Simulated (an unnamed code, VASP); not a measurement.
**Cross-check of Al2O3 (amorphous Al2O3) between VASP and the unnamed code**

Aim: how closely do two programs agree when they are given the same cell, functional and k mesh? The cell is taken from a series of runs on this material, whose earlier steps may have relaxed, scaled, displaced or heated it; both programs get it as it stands.

Program: the unnamed code. Level of theory: plane waves, with VASP 6.6.1 beside it; PBE. Results are calculated unless marked as measured.

## 1. Starting point

The cell holds 155 atoms: 62 Al and 93 O. Its edges and angles: a = 12.259 Å, b = 12.259 Å, c = 12.259 Å, α = 90.0°, β = 90.0°, γ = 90.0°. As first built, before any earlier steps moved the atoms or strained the cell (in the runner's words): 155 atoms (62 Al, 93 O) placed at random at 2.85 g/cm^3, melted at 5000 K for 10 ps at fixed volume with the Morse and Coulomb pair potential with partial charges (Pedone, Malavasi, Menziani, Cormack and Segre, J. Phys. Chem. B 110, 11780 (2006)). Quenched from 5000 K to 300 K at 20 K/ps and fixed volume, held 5 ps, then minimised at fixed cell.

## 2. The unnamed code: single point, PBE

The unnamed code runs on its PAW soft_1 files.

A single point takes one fixed geometry, so differences don't come from the geometry; what else differs is listed under the comparison.

Contents of input.yaml:

```yaml
crystal:
  lattice:
    - [12.2588, 0.0, 0.0]
    - [0.0, 12.2588, 0.0]
    - [0.0, 0.0, 12.2588]
  atoms:
    - { symbol: Al, position: [0.92883, 0.9978, 0.36997] }
    - { symbol: Al, position: [0.40265, 0.7806, 0.89878] }
    - { symbol: Al, position: [0.02149, 0.52926, 0.24243] }
    - { symbol: Al, position: [0.87222, 0.35063, 0.64935] }
    - { symbol: Al, position: [0.23763, 0.62862, 0.01958] }
    - { symbol: Al, position: [0.06263, 0.32467, 0.3872] }
    - { symbol: Al, position: [0.94045, 0.19017, 0.17955] }
    - { symbol: Al, position: [0.88413, 0.82717, 0.57791] }
    - { symbol: Al, position: [0.73269, 0.60172, 0.96864] }
    - { symbol: Al, position: [0.84174, 0.59964, 0.77041] }
    - { symbol: Al, position: [0.51217, 0.06009, 0.71244] }
    - { symbol: Al, position: [0.98755, 0.5837, 0.98878] }
    - { symbol: Al, position: [0.81151, 0.60739, 0.20535] }
    - { symbol: Al, position: [0.08566, 0.24075, 0.64346] }
    - { symbol: Al, position: [0.36655, 0.55905, 0.3782] }
    - { symbol: Al, position: [0.14012, 0.09761, 0.2218] }
    - { symbol: Al, position: [0.07106, 0.46523, 0.78279] }
    - { symbol: Al, position: [0.32487, 0.2142, 0.66096] }
    - { symbol: Al, position: [0.90165, 0.09536, 0.93502] }
    - { symbol: Al, position: [0.3, 0.99368, 0.56954] }
    - { symbol: Al, position: [0.64033, 0.42971, 0.17095] }
    - { symbol: Al, position: [0.87504, 0.50546, 0.4545] }
    - { symbol: Al, position: [0.78925, 0.02216, 0.17631] }
    - { symbol: Al, position: [0.51584, 0.3366, 0.65384] }
    - { symbol: Al, position: [0.4092, 0.75052, 0.19891] }
    - { symbol: Al, position: [0.67855, 0.20141, 0.24282] }
    - { symbol: Al, position: [0.13343, 0.84955, 0.70231] }
    - { symbol: Al, position: [0.52864, 0.9786, 0.20178] }
    - { symbol: Al, position: [0.24171, 0.36995, 0.21084] }
    - { symbol: Al, position: [0.26481, 0.61519, 0.77811] }
[... 119 atom lines left out ...]
    - { symbol: O, position: [0.21109, 0.04589, 0.10451] }
    - { symbol: O, position: [0.43177, 0.79041, 0.76092] }
    - { symbol: O, position: [0.41742, 0.35865, 0.895] }
    - { symbol: O, position: [0.88228, 0.07385, 0.07742] }
    - { symbol: O, position: [0.8282, 0.95499, 0.63353] }
    - { symbol: O, position: [0.66064, 0.07581, 0.75029] }
kpoints:
  mp_grid: { grid: [1, 1, 1] }
hamiltonian:
  xc: pbe
  pseudopotentials: { kind: paw, paw: { folder: soft_1 } }
scf:
  occupations: { method: fixed }
output:
  forces: true
  stress: true
  populations: true
  dos:
    method: { smearing: { sigma: 0.15 } }
    de: 0.1
    projected: { site_lists: { Al: [Al], O: [O] } }
  eigenvalues: true
```

On the command line:

```
$ dft run input.yaml --threads 4 --pin off --max-ram 8192MiB --backend cpu --events-out ev --progress --plain --runs-dir out
```

Numbers of over 12 decimals in the logs are rounded to 6 here.

The log of the run:

```text
Engine: dft, aarch64-unknown-linux-gnu
Pseudopotentials: kind: paw
Pseudopotential: Al, paw, valence charge 3, recommended cutoff 420 eV (normal), soft_1/Al.paw
Pseudopotential: O, paw, valence charge 6, recommended cutoff 420 eV (normal), soft_1/O.paw
Functional definition: PBE
  parameter kappa = 0.804
  parameter beta = 0.066725
  exchange = pbe_x(kappa = kappa, mu = beta*pi^2/3)
  correlation = pbe_c(beta = beta)
Crystal: 155 atoms, lattice volume = 1842.230 Å³
Basis set: ecut = 420 eV, 36041 PW (Γ), exchange–correlation on 180×180×180 points (8 copies of the dense FFT grid, shifted against one another)
Bands: 527, of which v1, the nominal top of the filled ones, is band 372 counted from 1 (371 counted from 0)
Symmetry: 1 space group operations
Space group: P1 (ITA 1), of the structure as read, at distance tolerance 1.2e-4 Å
k-points: 1
Non-local potential: Al, projectors of the file, l = 0: 2, l = 1: 2, l = 2: 1
Non-local potential: O, projectors of the file, l = 0: 2, l = 1: 2, l = 2: 1
PAW form: soft (Blöchl's): semilocal exchange-correlation on the pseudo side does not see the compensation charge
PAW one-centre angular grid: Al, 110 points (default); XC on 64 Gauss nodes
PAW one-centre angular grid: O, 110 points (default); XC on 64 Gauss nodes
Initial density: superposition of atomic densities (chi_scale 0.1, normalization cell, long waves kept (reshape's long-wave potential 0.08 eV rms))
Initial wavefunctions: pseudopotential atomic-orbital guess
Functional: x = pbe(κ = 0.804, μ = 0.219515), c = pbe(β = 0.066725)
SCF iter   1: F=—  HF=-86389.911708 eV  |F-HF|=—  |Δ(HF+E_count)|=         —  Δρ=1.24e-1  dr2=2.96e2  ethr=3.10e-3  ⟨swp⟩=5.0  Hψ=1803  notcnv=0  defer=151
preconditioner: auto → Resta (q_TF=auto, 2.346 Å⁻¹)  ε∞=3.0  [insulator: Δε(μ)=5.390 eV  Ē_g=16.673 eV  n_scr=388 (ndim 8)  ℏωp=23.6 eV  f_vac=0.033  ε∞_Penn≈3.0]
SCF iter   2: F=—  HF=-86312.579325 eV  |F-HF|=—  |Δ(HF+E_count)|=    7.73e1  Δρ=4.52e-2  dr2=1.90e1  ethr=3.10e-3  ⟨swp⟩=3.0  Hψ=998  notcnv=0  defer=151
SCF iter   3: F=—  HF=-86309.849404 eV  |F-HF|=—  |Δ(HF+E_count)|=    2.73e0  Δρ=2.20e-2  dr2=6.45e0  ethr=2.55e-3  ⟨swp⟩=2.0  Hψ=611  notcnv=0  defer=151
SCF iter   4: F=—  HF=-86309.674504 eV  |F-HF|=—  |Δ(HF+E_count)|=   1.75e-1  Δρ=5.63e-3  dr2=4.64e-1  ethr=8.66e-4  ⟨swp⟩=3.0  Hψ=665  notcnv=0  defer=153
SCF iter   5: F=—  HF=-86309.626241 eV  |F-HF|=—  |Δ(HF+E_count)|=   4.83e-2  Δρ=1.65e-3  dr2=5.07e-2  ethr=6.24e-5  ⟨swp⟩=2.0  Hψ=908  notcnv=0  defer=152
SCF iter   6: F=—  HF=-86309.673970 eV  |F-HF|=—  |Δ(HF+E_count)|=   4.77e-2  Δρ=6.40e-4  dr2=7.87e-3  ethr=6.81e-6  ⟨swp⟩=3.0  Hψ=677  notcnv=0  defer=153
SCF iter   7: F=—  HF=-86309.678563 eV  |F-HF|=—  |Δ(HF+E_count)|=   4.59e-3  Δρ=3.90e-4  dr2=2.35e-3  ethr=1.06e-6  ⟨swp⟩=2.0  Hψ=753  notcnv=0  defer=153
SCF iter   8: F=—  HF=-86309.678665 eV  |F-HF|=—  |Δ(HF+E_count)|=   1.03e-4  Δρ=7.78e-5  dr2=1.25e-4  ethr=3.16e-7  ⟨swp⟩=2.0  Hψ=752  notcnv=0  defer=153
SCF iter   9: F=—  HF=-86309.678780 eV  |F-HF|=—  |Δ(HF+E_count)|=   1.15e-4  Δρ=5.49e-5  dr2=4.47e-5  ethr=1.68e-8  ⟨swp⟩=2.0  Hψ=705  notcnv=0  defer=153
SCF iter  10: F=—  HF=-86309.682794 eV  |F-HF|=—  |Δ(HF+E_count)|=   4.01e-3  Δρ=1.55e-5  dr2=4.47e-6  ethr=6.01e-9  ⟨swp⟩=2.0  Hψ=821  notcnv=0  defer=148
SCF iter  11: F=—  HF=-86309.682794 eV  |F-HF|=—  |Δ(HF+E_count)|=   2.95e-7  Δρ=4.54e-6  dr2=5.07e-7  ethr=6.01e-10  ⟨swp⟩=2.0  Hψ=664  notcnv=0  defer=148
SCF iter  12: F=—  HF=-86309.682794 eV  |F-HF|=—  |Δ(HF+E_count)|=   1.77e-7  Δρ=5.04e-6  dr2=3.54e-7  ethr=1.34e-11  ⟨swp⟩=18.0  Hψ=3738  notcnv=0
SCF iter  13: F=-86309.682794 eV  HF=-86309.682794 eV  |F-HF|=6.50e-9  |Δ(HF+E_count)|=   8.21e-8  Δρ=9.94e-7  dr2=1.63e-8  ethr=1.34e-11  ⟨swp⟩=2.0  Hψ=1576  notcnv=0
SCF 1 converged in 13 iterations: F = -86309.682794 eV  dr2 = 1.63e-8
  greatest PAW one-centre occupation: 0.863 electrons in one spin orbital (limit 2), on the O atom at site 119 (counted from 0), in its partial waves of l = 0
SCF converged after 13 iterations
Free energy (F): -86309.682794 eV
Harris-Foulkes:  -86309.682794 eV  (|F-HF|=6.50e-9)
Internal energy: -86309.682794 eV  (E = F + TS)
E sigma→0 (E₀):  -86309.682794 eV
Fermi energy:    4.639328 eV
--- Per-component energies (eV) ---
  E_band       = -1782.049304
  E_kinetic    = 17452.188360
  E_local      = -44524.354764  (includes V_loc(G=0)·N_el)
  E_nonlocal   = 5463.168918
  E_hartree    = 17285.069334
  E_xc         = -9091.439314
  E_vxc        = -10429.944909  (∫ρ·V_xc dr)
  E_paw        = -44292.167562  (= ΣΔE_a)
  E_vpaw       = -4313.319851  (= ΣTr[D̂ρ^β])
  E_aug_tail   = 0.072934  (compensation charges beyond the density's cutoff)
  E_ewald      = -28602.220699
  E_smearing   = -0.000000  (= −TS)
  E_closure    = -0.000000  (closes the sum)
  Σ components = -86309.682794   (vs F -86309.682794, Δ=0.00e0)
[...]
-0.517888       0.701469      -0.831222
  P = ⅓ Tr σ = -0.9134 GPa (-9.134 kbar)
--- Band table (eV) ---
  k-point 0: bands = [... 368 lower, 4.0954, 4.2105, 4.3191, 4.6393, 7.7117, 9.0361, 9.1783, 9.3113, ... 151 higher]
--- Löwdin populations: 155 sites ---
  site symbol       q [e]
     0     Al      1.6231
     1     Al      1.6715
     2     Al      1.6489
     3     Al      1.6372
     4     Al      1.6471
     5     Al      1.6476
     6     Al      1.6990
     7     Al      1.6629
     8     Al      1.6480
     9     Al      1.6486
    10     Al      1.6668
    11     Al      1.6423
    12     Al      1.6145
    13     Al      1.6553
    14     Al      1.6079
    15     Al      1.6372
    16     Al      1.6673
    17     Al      1.6411
    18     Al      1.6233
    19     Al      1.6130
    20     Al      1.6542
    21     Al      1.6688
    22     Al      1.6056
    23     Al      1.6465
[...]
147      O      6.8525
   148      O      6.8733
   149      O      6.8314
   150      O      6.8635
   151      O      6.8559
   152      O      6.8265
   153      O      6.8234
   154      O      6.8300
  spilling = 0.008315 (of n_electrons = 744.000000)
```

Wall time 56 s (4 threads of Arm Neoverse V1, shared host); peak memory 2.7 GiB.

## 3. VASP: single point, PBE

The same cell, functional and mesh now go to VASP, with its own data sets.

Lines of VASP's logs that name or quote its potential files are left out.

Contents of INCAR:

```
SYSTEM = Al2O3
PREC = Accurate
ENCUT = 600
EDIFF = 1E-06
NELM = 120
ISMEAR = 0
SIGMA = 0.01
LREAL = Auto
ALGO = Normal
GGA = PE
NBANDS = 480
LORBIT = 11
LWAVE = .FALSE.
LCHARG = .FALSE.
ISIF = 2
LASPH = .TRUE.
GGA_COMPAT = .FALSE.
EFERMI = MIDGAP
```

Contents of POSCAR:

```
Al2O3
1.0
   12.2588000000      0.0000000000      0.0000000000
    0.0000000000     12.2588000000      0.0000000000
    0.0000000000      0.0000000000     12.2588000000
Al O
62 93
Direct
    0.9288300000      0.9978000000      0.3699700000
    0.4026500000      0.7806000000      0.8987800000
    0.0214900000      0.5292600000      0.2424300000
    0.8722200000      0.3506300000      0.6493500000
    0.2376300000      0.6286200000      0.0195800000
    0.0626300000      0.3246700000      0.3872000000
    0.9404500000      0.1901700000      0.1795500000
    0.8841300000      0.8271700000      0.5779100000
    0.7326900000      0.6017200000      0.9686400000
    0.8417400000      0.5996400000      0.7704100000
    0.5121700000      0.0600900000      0.7124400000
    0.9875500000      0.5837000000      0.9887800000
    0.8115100000      0.6073900000      0.2053500000
    0.0856600000      0.2407500000      0.6434600000
    0.3665500000      0.5590500000      0.3782000000
    0.1401200000      0.0976100000      0.2218000000
    0.0710600000      0.4652300000      0.7827900000
    0.3248700000      0.2142000000      0.6609600000
    0.9016500000      0.0953600000      0.9350200000
    0.3000000000      0.9936800000      0.5695400000
    0.6403300000      0.4297100000      0.1709500000
    0.8750400000      0.5054600000      0.4545000000
    0.7892500000      0.0221600000      0.1763100000
    0.5158400000      0.3366000000      0.6538400000
    0.4092000000      0.7505200000      0.1989100000
    0.6785500000      0.2014100000      0.2428200000
    0.1334300000      0.8495500000      0.7023100000
    0.5286400000      0.9786000000      0.2017800000
    0.2417100000      0.3699500000      0.2108400000
    0.2648100000      0.6151900000      0.7781100000
[... 119 atom lines left out ...]
    0.2110900000      0.0458900000      0.1045100000
    0.4317700000      0.7904100000      0.7609200000
    0.4174200000      0.3586500000      0.8950000000
    0.8822800000      0.0738500000      0.0774200000
    0.8282000000      0.9549900000      0.6335300000
    0.6606400000      0.0758100000      0.7502900000
```

Contents of KPOINTS:

```
Automatic mesh
0
Gamma
1 1 1
0 0 0
```

PAW data sets: Al and O (PBE family, release 64).

On the command line:

```
$ export OMP_NUM_THREADS=3
$ mpirun -np 1 vasp_gam
```

The log of the run:

```text
[banner, memory and clock lines left out]
running    1 mpi-ranks, on    1 nodes
[...]
Offloading initialized ...    1 GPUs detected
[...]
LDA part: xc-table for (Slater+PW92), standard interpolation
 POSCAR, INCAR and KPOINTS ok, starting setup
[...]
entering main loop
       N       E                     dE             d eps       ncg     rms          rms(c)
DAV:   1     0.681183432235E+04    0.68118E+04   -0.46638E+05   976   0.170E+03
DAV:   2    -0.663578829934E+03   -0.74754E+04   -0.72118E+04  1192   0.376E+02
DAV:   3    -0.129303214579E+04   -0.62945E+03   -0.62483E+03  1128   0.114E+02
DAV:   4    -0.130600818107E+04   -0.12976E+02   -0.12921E+02  1136   0.178E+01
[...]
DAV:  18    -0.113976802258E+04   -0.35902E-06   -0.24907E-05  1128   0.863E-03    0.124E-02
DAV:  19    -0.113976802092E+04    0.16562E-05   -0.10524E-05  1072   0.674E-03    0.718E-03
DAV:  20    -0.113976802112E+04   -0.19900E-06   -0.56196E-06  1104   0.421E-03
   1 F= -.11397680E+04 E0= -.11397680E+04  d E =0.000000E+00
```

Parts of OUTCAR (step 3):

```text
  FREE ENERGIE OF THE ION-ELECTRON SYSTEM (eV)
  ---------------------------------------------------
  free  energy   TOTEN  =     -1139.7680211186 eV

  energy  without entropy=    -1139.7680211186  energy(sigma->0) =    -1139.76802112

[... 1 further part left out ...]
```

The run ends at a pressure of -1.20 GPa, with forces up to 0.22 eV/Å.

## 4. Side by side

Known differences besides the potentials themselves: fixed occupations in the unnamed code, narrow Gaussian smearing in VASP; the cutoff is 420 eV in the unnamed code and 600 eV in VASP (PREC = Accurate, projectors in real space). Total energies have different zeros and are not compared.

Both answers:

| quantity | unnamed code | VASP | difference |
| --- | --- | --- | --- |
| pressure (GPa) | -0.91 | -1.20 | +0.29 |
| gap on the k mesh (eV) | 3.072 | 3.060 | +0.012 |

Forces on 9 of the 155 atoms, those with the largest forces and the largest differences (eV/Å; atoms numbered as in POSCAR):

| atom | unnamed code x, y, z | VASP x, y, z |
| --- | --- | --- |
| Al2 | -0.066, 0.020, -0.025 | -0.101, 0.010, -0.015 |
| Al12 | 0.094, 0.035, -0.071 | 0.065, 0.048, -0.072 |
| Al23 | 0.005, 0.229, 0.041 | 0.014, 0.213, 0.038 |
| Al28 | -0.099, 0.066, -0.009 | -0.085, 0.057, -0.006 |
| Al35 | -0.105, 0.030, -0.031 | -0.105, 0.027, -0.024 |
| Al45 | -0.067, 0.036, -0.053 | -0.038, 0.021, -0.055 |
| O76 | 0.088, -0.068, -0.055 | 0.085, -0.063, -0.054 |
| O117 | 0.070, -0.064, 0.058 | 0.076, -0.051, 0.066 |
| O133 | 0.091, -0.090, -0.019 | 0.080, -0.094, -0.016 |

The forces differ by 7.9 meV/Å r.m.s., which is 20.6 % of the r.m.s. force of 0.038 eV/Å (both taken over all components). A gap on the mesh is an upper bound, since the band edges may lie between its points.

## 5. What came out

| Item | Value |
| --- | --- |
| r.m.s. force difference (single point, PBE) | 7.9 meV/Å |

What this shows: The r.m.s. force difference is 7.9 meV/Å (single point, PBE), within the 12 meV/Å picked in this series as the mark of a large difference. Such differences can come from data sets, numerical settings and the points named under the comparisons, not from the functional's error against experiment.

[Lines on the potential files, build, host, timing and source positions are cut from VASP's logs without a mark.]

[Logs are printed without paths, hosts, clocks, repeated set-up lines and the standing remarks that a program may print on its own settings, such as how far it seeks lower states.]

[Hosts, paths, dates, database ids (printed as entryN), source tags and the programs' standing remarks are cut or masked in the printed files.]

[VASP runs that did not converge can be left out without a line of their own.]
